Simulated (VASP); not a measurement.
ZnTe (zinc blende): the formation energy from VASP (plane waves, PAW) at several levels of theory. The references are the elements' solids at the same level; no temperature or zero-point terms are added. Spin-orbit coupling is left out, for the compound and the elements alike; with an element as heavy as tellurium its effect need not cancel fully.

| level | formation energy (eV/atom) | error against measurement (eV/atom) |
|---|---|---|
| LDA | -0.394 | +0.22 |
| PBE | -0.470 | +0.14 |
| PBEsol | -0.398 | +0.21 |
| r2SCAN | -0.572 | +0.04 |

Measured: -0.610 eV/atom at 298 K (as given by Yubo Zhang et al., npj Computational Materials (2018), doi:10.1038/s41524-018-0065-z).

The cell of the LDA run:

```cif
data_Te4Zn4
_chemical_formula_sum 'Zn4 Te4'
_space_group_name_H-M_alt 'F-43m'
_space_group_IT_number 216
_space_group_name_Hall 'F -4 2 3'
_cell_length_a 6.00320
_cell_length_b 6.00320
_cell_length_c 6.00320
_cell_angle_alpha 90.000
_cell_angle_beta 90.000
_cell_angle_gamma 90.000
loop_
_atom_site_label
_atom_site_type_symbol
_atom_site_symmetry_multiplicity
_atom_site_Wyckoff_symbol
_atom_site_fract_x
_atom_site_fract_y
_atom_site_fract_z
_atom_site_occupancy
Zn1 Zn 4 a 0.00000 0.00000 0.00000 1
Te1 Te 4 d 0.75000 0.75000 0.75000 1
```
(The calculation used a cell of 2 atoms; values per cell refer to that cell.)

Only levels that ran to the end are used. Left out are those held back, those with too coarse a band path, GW runs whose mesh misses a band edge, hybrids' fits of cells that aren't cubic and levels without matching references; a question may draw on a part of the rest.
